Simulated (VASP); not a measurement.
# MoW (Cmmm) in VASP: further runs

The runs below take MoW through single point, with PBEsol.

Everything below comes from runs of VASP 6.6.1. Logs are shortened: lines on timing, memory, paths and dates and some standing lists are left out, and cuts for length are marked.

**1. Starting point**

Symmetry: Cmmm, No. 65, orthorhombic system. The conventional cell has a = 3.060 Å, b = 4.329 Å, c = 4.781 Å, α = 90.00°, β = 90.00°, γ = 90.00°. Mo (site symmetry mmm) is surrounded by 4 Mo at 2.65 Å and 4 W at 2.84 Å. W (site symmetry mmm) is surrounded by 4 W at 2.65 Å and 4 Mo at 2.84 Å.

The cell comes from a database or a generator and needn't be the stable form of this composition.

**2. Single point, PBEsol**

INCAR reads:

```
SYSTEM = MoW
PREC = Accurate ; ENCUT = 520
EDIFF = 1E-6 ; ISMEAR = 0
SIGMA = 0.15 ; LREAL = .False.
LASPH = .True. ; NELM = 100
ALGO = Normal ; ISIF = 2
LWAVE = .False. ; LCHARG = .False.
GGA = PS ; NBANDS = 21
```

KPOINTS reads:

```
regular mesh
0
Gamma
  20 20 12
  0 0 0
```

POSCAR reads:

```
MoW
1.0
    1.5298974342     -2.1644312978      0.0000000000
    1.5298974342      2.1644312978      0.0000000000
    0.0000000000      0.0000000000      4.7809246445
Mo W
1 1
Direct
    0.0000000000      0.0000000000      0.0000000000
    0.5000000000      0.5000000000      0.5000000000
```

Potentials or basis: VASP PAW PBE potentials, release 64 (Mo_sv, W_sv).

Launch:

```
cat potpaw_PBE.64/Mo_sv/POTCAR potpaw_PBE.64/W_sv/POTCAR > POTCAR
mpirun -np 1 vasp_std > vasp.out
```

OUTCAR:

```text
SYSTEM = MoW
   PREC = Accurate
   ENCUT = 520
   EDIFF = 1E-6
   ISMEAR = 0
   LREAL = .False.
   LASPH = .True.
   NELM = 100
   ISIF = 2
   GGA = PS

 ion  position               nearest neighbor table
   1  0.000  0.000  0.000-   2 2.84   2 2.84   2 2.84   2 2.84   2 3.22   2 3.22   2 3.22   2 3.22

   2  0.500  0.500  0.500-   1 2.84   1 2.84   1 2.84   1 2.84   1 3.22   1 3.22   1 3.22   1 3.22

  LATTYP: Found a base centered orthorhombic cell.
 ALAT       =     3.0597948684
 B/A-ratio  =     1.4147558192
 C/A-ratio  =     1.5624984191

  Lattice vectors:

 A1 = (   1.5298974342,  -2.1644312978,   0.0000000000)
 A2 = (   1.5298974342,   2.1644312978,   0.0000000000)
 A3 = (   0.0000000000,   0.0000000000,   4.7809246445)

Analysis of symmetry for initial positions (statically):
=====================================================================
 Subroutine PRICEL returns:
 Original cell was already a primitive cell.

 Routine SETGRP: Setting up the symmetry group for a
 base centered orthorhombic supercell.

 Subroutine GETGRP returns: Found  8 space group operations
 (whereof  8 operations were pure point group operations)
 out of a pool of  8 trial point group operations.

The static configuration has the point symmetry D_2h.

Analysis of symmetry for dynamics (positions and initial velocities):
=====================================================================
 Subroutine PRICEL returns:
 Original cell was already a primitive cell.

 Routine SETGRP: Setting up the symmetry group for a
 base centered orthorhombic supercell.

 Subroutine GETGRP returns: Found  8 space group operations
 (whereof  8 operations were pure point group operations)
 out of a pool of  8 trial point group operations.

The dynamic configuration has the point symmetry D_2h.

 Subroutine INISYM returns: Found  8 space group operations
 (whereof  8 operations are pure point group operations),
 and found     1 'primitive' translations

----------------------------------------------------------------------------------------

                                     Primitive cell

  volume of cell :      31.6627

  direct lattice vectors                    reciprocal lattice vectors
     1.529897434 -2.164431298  0.000000000     0.326819294 -0.231007563  0.000000000
     1.529897434  2.164431298  0.000000000     0.326819294  0.231007563  0.000000000
     0.000000000  0.000000000  4.780924644     0.000000000  0.000000000  0.209164560

  length of vectors
     2.650537493  2.650537493  4.780924644     0.400219122  0.400219122  0.209164560

  position of ions in fractional coordinates (direct lattice)
     0.000000000  0.000000000  0.000000000
     0.500000000  0.500000000  0.500000000

  ion indices of the primitive-cell ions
   primitive index   ion index
                 1           1
                 2           2

----------------------------------------------------------------------------------------

 KPOINTS: regular mesh

Automatic generation of k-mesh.
 Grid dimensions read from file:
 generate k-points for:   20   20   12

 Generating k-lattice:

  Cartesian coordinates                     Fractional coordinates (reciprocal lattice)
     0.016340965 -0.011550378  0.000000000     0.050000000 -0.000000000  0.000000000
     0.016340965  0.011550378  0.000000000    -0.000000000  0.050000000  0.000000000
     0.000000000  0.000000000  0.017430380     0.000000000  0.000000000  0.083333333

  Length of vectors
     0.020010956  0.020010956  0.017430380

  Shift w.r.t. Gamma in fractional coordinates (k-lattice)
     0.000000000  0.000000000  0.000000000

 Subroutine IBZKPT returns following result:
 ===========================================

 Found    777 irreducible k-points:

 Following reciprocal coordinates:
            Coordinates               Weight
  0.000000  0.000000  0.000000      1.000000
  0.050000 -0.000000  0.000000      4.000000
  0.100000 -0.000000  0.000000      4.000000
  0.150000  0.000000  0.000000      4.000000
  0.200000 -0.000000  0.000000      4.000000
  0.250000 -0.000000  0.000000      4.000000
[... 16 lines left out ...]
 -0.400000  0.050000  0.000000      4.000000
 -0.350000  0.050000  0.000000      4.000000
 [... further k-points ...]
   k-points           NKPTS =    777   k-points in BZ     NKDIM =    777   number of bands    NBANDS=     21
   number of dos      NEDOS =    301   number of ions     NIONS =      2
   total plane-waves  NPLWV =  14400
   dimension x,y,z NGX =    20 NGY =   20 NGZ =   36
   dimension x,y,z NGXF=    40 NGYF=   40 NGZF=   72
   ions per type =               1   1
   NGX,Y,Z   is equivalent  to a cutoff of  12.54, 12.54, 12.52 a.u.
   NGXF,Y,Z  is equivalent  to a cutoff of  25.09, 25.09, 25.04 a.u.
 SYSTEM =  MoW
   PREC   = accura    normal or accurate (medium, high low for compatibility)
   ISTART =      0    job   : 0-new  1-cont  2-samecut
   ICHARG =      2    charge: 1-file 2-atom 10-const
   ISPIN  =      1    spin polarized calculation?
   LNONCOLLINEAR =      F non collinear calculations
   LSORBIT =      F    spin-orbit coupling
   LASPH  =      T    aspherical Exc in radial PAW
   ENCUT  =  520.0 eV  38.22 Ry    6.18 a.u.   4.93  4.93  8.89*2*pi/ulx,y,z
   NELM   =    100;   NELMIN=  2; NELMDL= -5     # of ELM steps
   EDIFF  = 0.1E-05   stopping-criterion for ELM
   LREAL  =      F    real-space projection
   EDIFFG = 0.1E-04   stopping-criterion for IOM
   NSW    =      0    number of steps for IOM
   IBRION =     -1    ionic relax: 0-MD 1-quasi-New 2-CG
   NFREE  =      0    steps in history (QN), initial steepest desc. (CG)
   ISIF   =      2    stress and relaxation
   ISYM   =      2    0-nonsym 1-usesym 2-fastsym
   POTIM  = 0.5000    time-step for ionic-motion
   TEBEG  =    0.0;   TEEND  =   0.0 temperature during run
   PSTRESS=    0.0 pullay stress
   NELECT =      28.0000    total number of electrons
   NUPDOWN=      -1.0000    fix difference up-down
   EMIN   =  10.00;   EMAX   =-10.00  energy-range for DOS
   EFERMI =   0.00;   METHOD = LEGACY
   ISMEAR =     0;   SIGMA  =   0.15  broadening in eV -4-tet -1-fermi 0-gaus
   EFERMI_NEDOS =   21; number of points for ismear=-14 and -15
   IALGO  =     38    algorithm
   IMIX   =      4    mixing-type and parameters
     AMIX     =   0.40;   BMIX     =  1.00
     AMIX_MAG =   1.60;   BMIX_MAG =  1.00
  volume/ion in A,a.u.               =      15.83       106.84
  Fermi-wavevector in a.u.,A,eV,Ry     =   1.571369  2.969457 33.595511  2.469200
  Thomas-Fermi vector in A             =   2.672963
   LORBIT       =      0    0 simple, 1 ext, 2 COOP (PROOUT), +10 PAW based schemes
   GGA     = PS    functional components
   LHFCALC =     F    Hartree Fock is set to
   AEXX    =    0.0000 exact exchange contribution
   IVDW    =     0    specifies the selected vdW correction
   LEPSILON=     F    determine dielectric tensor
   LRPA    =     F    only Hartree local field effects (RPA)
 non-spin polarized calculation
 Gauss-broadening in eV      SIGMA  =   0.15
  energy-cutoff  :      520.00
  volume of cell :       31.66
 maximum number of plane-waves:       872
   NGX =  9   NGY =  9   NGZ = 17

 number of electron      28.0000000 magnetization

 Free energy of the ion-electron system (eV)
  ---------------------------------------------------
  ext. energy  EPLUGINS =         0.00000000
  ---------------------------------------------------
  free energy    TOTEN  =       -25.40998784 eV

  energy without entropy =      -25.39816390  energy(sigma->0) =      -25.40407587

 E-fermi :  11.7845     XC(G=0): -13.6057

 val. band max:       11.7773612290   @ k =  -0.2500   0.1500   0.4167
 cond. band min:      11.7913401050   @ k =   0.2000   0.1500   0.0833
 fundamental gap:      0.0139788760
 Fermi energy:        11.7845486604

 k-point     1 :       0.0000    0.0000    0.0000
  band No.  band energies     occupation
      1     -62.3055      2.00000
      2     -49.3690      2.00000
      3     -26.6779      2.00000
      4     -25.9828      2.00000
      5     -25.7265      2.00000
      6     -23.3893      2.00000
[... 13 lines left out ...]
     20      16.5980      0.00000
     21      21.5178      0.00000

 k-point     2 :       0.0500   -0.0000    0.0000
  band No.  band energies     occupation
      1     -62.3030      2.00000
      2     -49.3646      2.00000
      3     -26.6722      2.00000
      4     -25.9998      2.00000
      5     -25.7443      2.00000
      6     -23.3874      2.00000
[... 13 lines left out ...]
     20      16.7518      0.00000
     21      21.4532      0.00000

 k-point     3 :       0.1000   -0.0000    0.0000
  band No.  band energies     occupation
      1     -62.2957      2.00000
      2     -49.3516      2.00000
      3     -26.6555      2.00000
      4     -26.0599      2.00000
      5     -25.7844      2.00000
      6     -23.3819      2.00000
[... 13 lines left out ...]
     20      17.2361      0.00000
     21      21.2654      0.00000

 k-point     4 :       0.1500    0.0000    0.0000
  band No.  band energies     occupation
      1     -62.2845      2.00000
      2     -49.3314      2.00000
      3     -26.6293      2.00000
      4     -26.1769      2.00000
      5     -25.8210      2.00000
      6     -23.3734      2.00000
[... 13 lines left out ...]
     20      17.9998      0.00000
     21      20.9738      0.00000

 k-point     5 :       0.2000   -0.0000    0.0000
  band No.  band energies     occupation
      1     -62.2702      2.00000
      2     -49.3058      2.00000
      3     -26.5961      2.00000
      4     -26.3422      2.00000
      5     -25.8455      2.00000
      6     -23.3627      2.00000
[... 13 lines left out ...]
     20      18.9254      0.00000
     21      20.6182      0.00000
[... 382 lines left out ...]
     20      19.2158      0.00000
     21      23.0104      0.00000

 k-point    22 :      -0.4500    0.0500    0.0000
  band No.  band energies     occupation
      1     -62.2042      2.00000
      2     -49.1866      2.00000
      3     -27.0916      2.00000
      4     -26.4442      2.00000
      5     -25.9145      2.00000
      6     -24.0190      2.00000
[... 13 lines left out ...]
     20      20.1262      0.00000
     21      22.0589      0.00000

 k-point    23 :      -0.4000    0.0500    0.0000
  band No.  band energies     occupation
      1     -62.2121      2.00000
      2     -49.2012      2.00000
      3     -27.0013      2.00000
      4     -26.4650      2.00000
      5     -25.9057      2.00000
      6     -23.9234      2.00000
[... 13 lines left out ...]
     20      20.5243      0.00000
     21      22.0722      0.00000

 k-point    24 :      -0.3500    0.0500    0.0000
  band No.  band energies     occupation
      1     -62.2240      2.00000
      2     -49.2228      2.00000
      3     -26.8639      2.00000
      4     -26.4946      2.00000
      5     -25.8962      2.00000
      6     -23.7783      2.00000
[... 13 lines left out ...]
     20      20.2376      0.00000
     21      21.6536      0.00000

 [... further k-points ...]
[... 5 lines left out ...]
  --------------------------------------------------------------------------------------
  -------------------------------------------------------------------------------------
  Total        1.4837548      0.8242875     -4.1755452     -0.0000000      0.0000000      0.0000000
  in kB       75.0800774     41.7101039   -211.2884500     -0.0000000      0.0000000      0.0000000
  external PRESSURE =     -31.4994229 kB  Pullay stress =       0.0000000 kB

 VOLUME and BASIS-vectors are now :
 -----------------------------------------------------------------------------
  energy-cutoff  :      520.00
  volume of cell :       31.66
      direct lattice vectors                 reciprocal lattice vectors
     1.529897434 -2.164431298  0.000000000     0.326819294 -0.231007563  0.000000000
     1.529897434  2.164431298  0.000000000     0.326819294  0.231007563  0.000000000
     0.000000000  0.000000000  4.780924644     0.000000000  0.000000000  0.209164560

 POSITION                                       TOTAL-FORCE (eV/Angst)
 -----------------------------------------------------------------------------------
      0.00000      0.00000      0.00000        -0.000000      0.000000      0.000000
      1.52990      0.00000      2.39046         0.000000      0.000000      0.000000
 -----------------------------------------------------------------------------------
    total drift:                                0.000000      0.000000      0.000000

  FREE ENERGIE OF THE ION-ELECTRON SYSTEM (eV)
  ---------------------------------------------------
  free  energy   TOTEN  =       -25.4099878407 eV

  energy  without entropy=      -25.3981639035  energy(sigma->0) =      -25.40407587
```

It took 2.9 min on 1 thread of AMD EPYC 9R45 (Zen 5), shared host; peak memory 0.53 GiB.

Results:

| Item | Value |
| --- | --- |
| Free energy | -25.4100 eV |
| Pressure | -3.1 GPa |
| Band gap on the k mesh | none (metal or under the smearing width) |

Stress tensor (GPa, compression positive):
```
  7.51   0.00   0.00
  0.00   4.17   0.00
  0.00   0.00 -21.13
```

Levels at points of the mesh, in eV from the Fermi level:
| k point | band 11 | band 12 | band 13 | band 14 | band 15 | band 16 | band 17 | band 18 |
| --- | --- | --- | --- | --- | --- | --- | --- | --- |
| (0.00, 0.00, 0.00) | -3.36 | -1.95 | -1.90 | -0.26 | 0.11 | 1.53 | 2.15 | 2.26 |
| (0.50, 0.00, 0.00) | -3.53 | -3.51 | -1.89 | -1.73 | 1.57 | 2.35 | 2.85 | 3.75 |
| (0.50, 0.50, 0.00) | -5.54 | -2.76 | 0.89 | 1.55 | 1.69 | 3.52 | 4.51 | 4.92 |
| (0.00, 0.00, 0.50) | -2.70 | -2.68 | -2.40 | -2.25 | 1.33 | 1.42 | 2.02 | 2.17 |
| (0.50, 0.00, 0.50) | -3.77 | -3.70 | 1.10 | 1.47 | 1.68 | 2.43 | 2.56 | 3.40 |
| (0.50, 0.50, 0.50) | -3.60 | -3.58 | -0.66 | -0.31 | 0.18 | 0.29 | 4.95 | 6.58 |

Caveat: the PAW data sets were made with another functional, which shifts forces and pressure a little.

**3. Single point, PBEsol**

INCAR reads:

```
SYSTEM = MoW
  PREC = Accurate
  ENCUT = 520
  EDIFF = 1E-6
  ISMEAR = 0
  SIGMA = 0.15
  LREAL = .False.
  LASPH = .True.
  NELM = 100
  ALGO = Normal
  ISIF = 2
  LWAVE = .False.
  LCHARG = .False.
  GGA = PS
  NBANDS = 21
```

KPOINTS reads:

```
Automatic mesh
0
Gamma
  20 20 12
  0 0 0
```

POSCAR reads:

```
MoW
1.0
    1.4861619205     -2.1025562253      0.0000000000
    1.4861619205      2.1025562253      0.0000000000
    0.0000000000      0.0000000000      5.0664559663
Mo W
1 1
Direct
    0.0000000000      0.0000000000      0.0000000000
    0.5000000000      0.5000000000      0.5000000000
```

Potentials or basis: VASP PAW PBE potentials, release 64 (Mo_sv, W_sv).

Launch:

```
cat potpaw_PBE.64/Mo_sv/POTCAR potpaw_PBE.64/W_sv/POTCAR > POTCAR
mpirun -np 1 vasp_std > vasp.out
```

Run time: 3.1 min. Hardware: 1 thread of AMD EPYC 9R45 (Zen 5), shared host; peak memory 0.54 GiB.

The run converged. Its results:

```yaml
Free_energy: -24.9700 eV
Pressure: 2.6 GPa
Band_gap_on_the_k_mesh: none (metal or under the smearing width)
```

Stress tensor (GPa, compression positive):
```
 20.26   0.00   0.00
  0.00  18.78   0.00
  0.00   0.00 -31.33
```

Levels at points of the mesh, in eV from the Fermi level:
```tsv
k point	band 11	band 12	band 13	band 14	band 15	band 16	band 17	band 18
(0.00, 0.00, 0.00)	-3.40	-2.75	-2.42	-0.69	0.61	1.63	2.41	2.53
(0.50, 0.00, 0.00)	-3.92	-3.88	-1.71	-1.60	1.90	2.74	3.25	4.27
(0.50, 0.50, 0.00)	-5.64	-2.18	0.25	0.45	2.20	2.73	4.37	5.58
(0.00, 0.00, 0.50)	-2.95	-2.94	-2.93	-2.81	1.54	1.81	2.30	2.58
(0.50, 0.00, 0.50)	-4.12	-4.04	1.28	1.65	1.78	2.43	2.94	3.60
(0.50, 0.50, 0.50)	-3.75	-3.73	-0.49	-0.12	0.27	0.38	5.60	6.61
```

Caveat: the PAW data sets were made with another functional, which shifts forces and pressure a little.

[end of part 1 of 2]
